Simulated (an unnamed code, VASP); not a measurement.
**Two plane-wave programs on TaWC2**

```
CELL_PARAMETERS angstrom
1.50898 0.90751 5.10162
-1.50898 0.90751 5.10162
0.00000 -1.81502 5.10162
ATOMIC_POSITIONS crystal
W 0.00000 0.00000 0.00000
Ta 0.50000 0.50000 0.50000
C 0.25093 0.25093 0.25093
C 0.74907 0.74907 0.74907
```

Change from the starting cell: strain = -0.04.

Alike in both runs: task single point; functional PBE; k mesh 7 × 7 × 7; occupations fermi-dirac, width 0.05 eV; no spin polarisation.

|  | VASP | unnamed code |
| --- | --- | --- |
| version | VASP 6.6.1 | unnamed code |
| potentials or method | VASP PAW PBE potentials, release 64 (W_sv, Ta_pv, C) | unnamed-code PAW |
| plane-wave cutoff (eV) | 520 | 420 |
| valence electrons in the cell | 33 | 35 |

The unnamed code gave:

- gap on the k mesh at the Fermi level (eV): none
- pressure (GPa): 12.8
- largest component of the traceless stress (GPa): 11.95
- rms of the force components (eV/Å): 0.020

Q: What did VASP give for the same quantities?

A: gap on the k mesh at the Fermi level (eV): none; pressure (GPa): 13.7; largest component of the traceless stress (GPa): 11.95; rms of the force components (eV/Å): 0.023.

Atom by atom the forces differ by 0.004 eV/Å (rms over components). A gap of «none» marks a metal or a gap that the smearing closes. The functional is the same, so the differences come from potentials, cutoffs and numerics. The two sets of potentials don't hold the same shells in valence.

Caveats: the pressure holds a Pulay correction of +0.3 GPa for the finite cutoff (unnamed code). The runs have no spin-orbit coupling, so splittings on Ta, W are missing.

How long it took:

- unnamed code: 3.9 s of wall time on 2 threads of an Arm Neoverse V1, started by `dft run input.yaml --threads 2 --pin off --max-ram 5632MiB --backend cpu --events-out ev --progress --plain --runs-dir out`.

Each time is that of a single run on a host shared with other jobs, which can slow it. A time includes anything else that the run computed. The unnamed code was a development build.
